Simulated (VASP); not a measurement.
# ZrSe2: input slips in a band-gap run and what they do, part 2 of 2

Some runs for the gap of ZrSe2 get a fault in the input on purpose. Which of them show, and how? The starting structure is a cell with measured lattice constants from the literature and the atomic positions of a computed structure of the Materials Project. Cell and atoms stay as given unless a step says otherwise.

VASP 6.6.1.

Results so far: reference 0.333 eV.

## (5) Bands with too few electronic steps (continued)

Level of this step: LDA; plane waves and PAW (Zr_sv, Se) (VASP).

Parts of OUTCAR (step 5):

```text
  Total       -0.1096675     -0.1096675     -5.1321728      0.0000000      0.0000000      0.0000000
  in kB       -2.3260660     -2.3260660   -108.8542620      0.0000000      0.0000000      0.0000000
  external PRESSURE =     -37.8354647 kB  Pullay stress =       0.0000000 kB

 POSITION                                       TOTAL-FORCE (eV/Angst)
 -----------------------------------------------------------------------------------
      0.00000      0.00000      0.00000         0.000000      0.000000      0.000000
     -0.00000      2.17430      1.50132         0.000000      0.000000      0.996603
      1.88300      1.08715      4.64868        -0.000000     -0.000000     -0.996603
 -----------------------------------------------------------------------------------
    total drift:                               -0.000000      0.000000      0.000000

  FREE ENERGIE OF THE ION-ELECTRON SYSTEM (eV)
  ---------------------------------------------------
  free  energy   TOTEN  =       -23.1520567365 eV

  energy  without entropy=      -23.1520567365  energy(sigma->0) =      -23.15205674

[... 2 parts as in an earlier step ...]

[... 1 further part left out ...]
[key lines of the parts left out:]
E-fermi :   3.8754
```

The electronic loop didn't reach EDIFF within its 4 cycles (NELM).

## (6) Bands with a cutoff far too low

A slip made on purpose: a cutoff far too low. Against step 2 the input has ENCUT = 100 (also changed: NELM).

The input, INCAR:

```
SYSTEM = ZrSe2
PREC = Accurate
ENCUT = 100
EDIFF = 1E-06
NELM = 60
ISMEAR = 0
SIGMA = 0.03
LREAL = .FALSE.
ALGO = Normal
GGA = CA
NBANDS = 25
LORBIT = 11
LWAVE = .FALSE.
LCHARG = .FALSE.
KPAR = 4
LASPH = .TRUE.
```

The input, POSCAR:

```
ZrSe2
1.0
    3.7660001426      0.0000000000      0.0000000000
   -1.8830000713      3.2614517942      0.0000000000
    0.0000000000      0.0000000000      6.1500000000
Zr Se
1 2
Direct
    0.0000000000      0.0000000000      0.0000000000
    0.3333333333      0.6666666667      0.2441175900
    0.6666666667      0.3333333333      0.7558824100
```

The input, KPOINTS:

```
Automatic mesh
0
Gamma
6 6 4
0 0 0
```

The input, KPOINTS_OPT:

```
Line mode
10
Line-mode
Reciprocal
  0.00000000   0.00000000   0.00000000 GAMMA
  0.50000000   0.00000000   0.00000000 M

  0.50000000   0.00000000   0.00000000 M
  0.33333333   0.33333333   0.00000000 K

  0.33333333   0.33333333   0.00000000 K
  0.00000000   0.00000000   0.00000000 GAMMA

  0.00000000   0.00000000   0.00000000 GAMMA
  0.00000000   0.00000000   0.50000000 A

  0.00000000   0.00000000   0.50000000 A
  0.50000000   0.00000000   0.50000000 L

  0.50000000   0.00000000   0.50000000 L
  0.33333333   0.33333333   0.50000000 H

  0.33333333   0.33333333   0.50000000 H
  0.00000000   0.00000000   0.50000000 A

  0.50000000   0.00000000   0.50000000 L
  0.50000000   0.00000000   0.00000000 M

  0.33333333   0.33333333   0.00000000 K
  0.33333333   0.33333333   0.50000000 H
```

Potentials, in the order of the species: Zr_sv and Se (LDA family, release 64).

Run with:

```console
> mpirun -np 4 vasp_std
```

The log of the run:

```text
[... set-up lines as in an earlier step ...]
 entering main loop
       N       E                     dE             d eps       ncg     rms          rms(c)
DAV:   1     0.278740792940E+02    0.27874E+02   -0.42890E+03  1585   0.251E+02
DAV:   2    -0.168616223376E+02   -0.44736E+02   -0.43766E+02  1515   0.906E+01
DAV:   3    -0.177045822542E+02   -0.84296E+00   -0.84167E+00  1437   0.116E+01
DAV:   4    -0.177082174448E+02   -0.36352E-02   -0.36350E-02  1483   0.718E-01
[...]
DAV:  14    -0.718776262589E+01    0.12250E-05   -0.73367E-07   881   0.327E-03    0.512E-03
DAV:  15    -0.718776149575E+01    0.11301E-05   -0.16161E-07   684   0.140E-03    0.162E-03
DAV:  16    -0.718776148770E+01    0.80545E-08   -0.18513E-08   664   0.490E-04
   1 F= -.71877615E+01 E0= -.71875357E+01  d E =-.451494E-03
 Start KPOINTS_OPT (optional k-point list driver)
k-point batch [1-24\90]
       N       E                     dE             ncg
DAV:   1    -0.466979930443E+04   -0.11485E+05     1649
DAV:   2    -0.579669248002E+04   -0.11269E+04     1562
DAV:   3    -0.581875080156E+04   -0.22058E+02     1381
DAV:   4    -0.581883535369E+04   -0.84552E-01     1498
DAV:   5    -0.581883573438E+04   -0.38068E-03     1420
DAV:   6    -0.581883573660E+04   -0.22198E-05     1445
DAV:   7    -0.581883573662E+04   -0.20931E-07     1179
[...]
k-point batch [73-90\90]
       N       E                     dE             ncg
DAV:   1    -0.233486700825E+04   -0.10496E+05     1245
DAV:   2    -0.317173140405E+04   -0.83686E+03     1188
DAV:   3    -0.318750124816E+04   -0.15770E+02     1055
DAV:   4    -0.318755057472E+04   -0.49327E-01     1133
DAV:   5    -0.318755076417E+04   -0.18945E-03     1067
DAV:   6    -0.318755076512E+04   -0.94850E-06     1052
```

Run time: 4.2 s. Hardware: 4 MPI ranks of AMD EPYC 7R43, shared host; peak memory 0.31 GiB; 15 s of CPU time.

OUTCAR, selected parts (step 6):

```text
  Total     -124.4354054   -124.4354054   -124.4367499      0.0000000      0.0000000      0.0000000
  in kB    -2639.2962314  -2639.2962315  -2639.3247493      0.0000000      0.0000000      0.0000000
  external PRESSURE =   -2639.3057374 kB  Pullay stress =       0.0000000 kB

 POSITION                                       TOTAL-FORCE (eV/Angst)
 -----------------------------------------------------------------------------------
      0.00000      0.00000      0.00000         0.000000      0.000000      0.000000
     -0.00000      2.17430      1.50132        -0.000000      0.000000      2.048299
      1.88300      1.08715      4.64868         0.000000      0.000000     -2.048299
 -----------------------------------------------------------------------------------
    total drift:                               -0.000000      0.000000      0.000000

  FREE ENERGIE OF THE ION-ELECTRON SYSTEM (eV)
  ---------------------------------------------------
  free  energy   TOTEN  =        -7.1877614877 eV

  energy  without entropy=       -7.1873099938  energy(sigma->0) =       -7.18753574

[... 1 part as in an earlier step ...]

[... 2 further parts left out ...]
[key lines of the parts left out:]
E-fermi :   5.1362
```

With a cutoff far too low there is no gap to read, since by its occupations the run counts as a metal (its levels may still leave one).

## (7) The runs compared

| run | ended | gap (eV) | core minutes |
| --- | --- | --- | --- |
| reference | converged | 0.333 | 1.47 |
| no empty bands | converged | - | 0.32 |
| a fixed density without a density file | stopped by VASP | - | 0.333 |
| too few electronic steps | not converged | - | 0.747 |
| a cutoff far too low | converged | none | 0.28 |

Core minutes are wall time times ranks of the run shown, on a shared host.

## (8) Outcome

```json
{
  "reference gap": "0.333 eV",
  "gap with a cutoff far too low": "none to read from the occupations",
  "run with no empty bands": "converged",
  "run with a fixed density without a density file": "stopped by VASP",
  "run with too few electronic steps": "not converged"
}
```

VASP stopped by itself in the run with a fixed density without a density file. The run with too few electronic steps didn't converge. The run without empty bands converged, and still can't show a gap. Finished, but with signs in the output that stand out against the reference: a cutoff far too low, with no gap to read, since by its occupations the run counts as a metal (its levels may still leave one) (signs: a stress of up to 263.9 GPa and forces of up to 2.05 eV/Å). Further runs on this material are not shown.

[Lines on the potential files, build, host, timing and source positions are cut from VASP's logs without a mark.]

[Logs are printed without paths, hosts, clocks, repeated set-up lines and the standing remarks that a program may print on its own settings, such as how far it seeks lower states.]

[Hosts, paths, dates, database ids (printed as entryN), source tags and the programs' standing remarks are cut or masked in the printed files.]
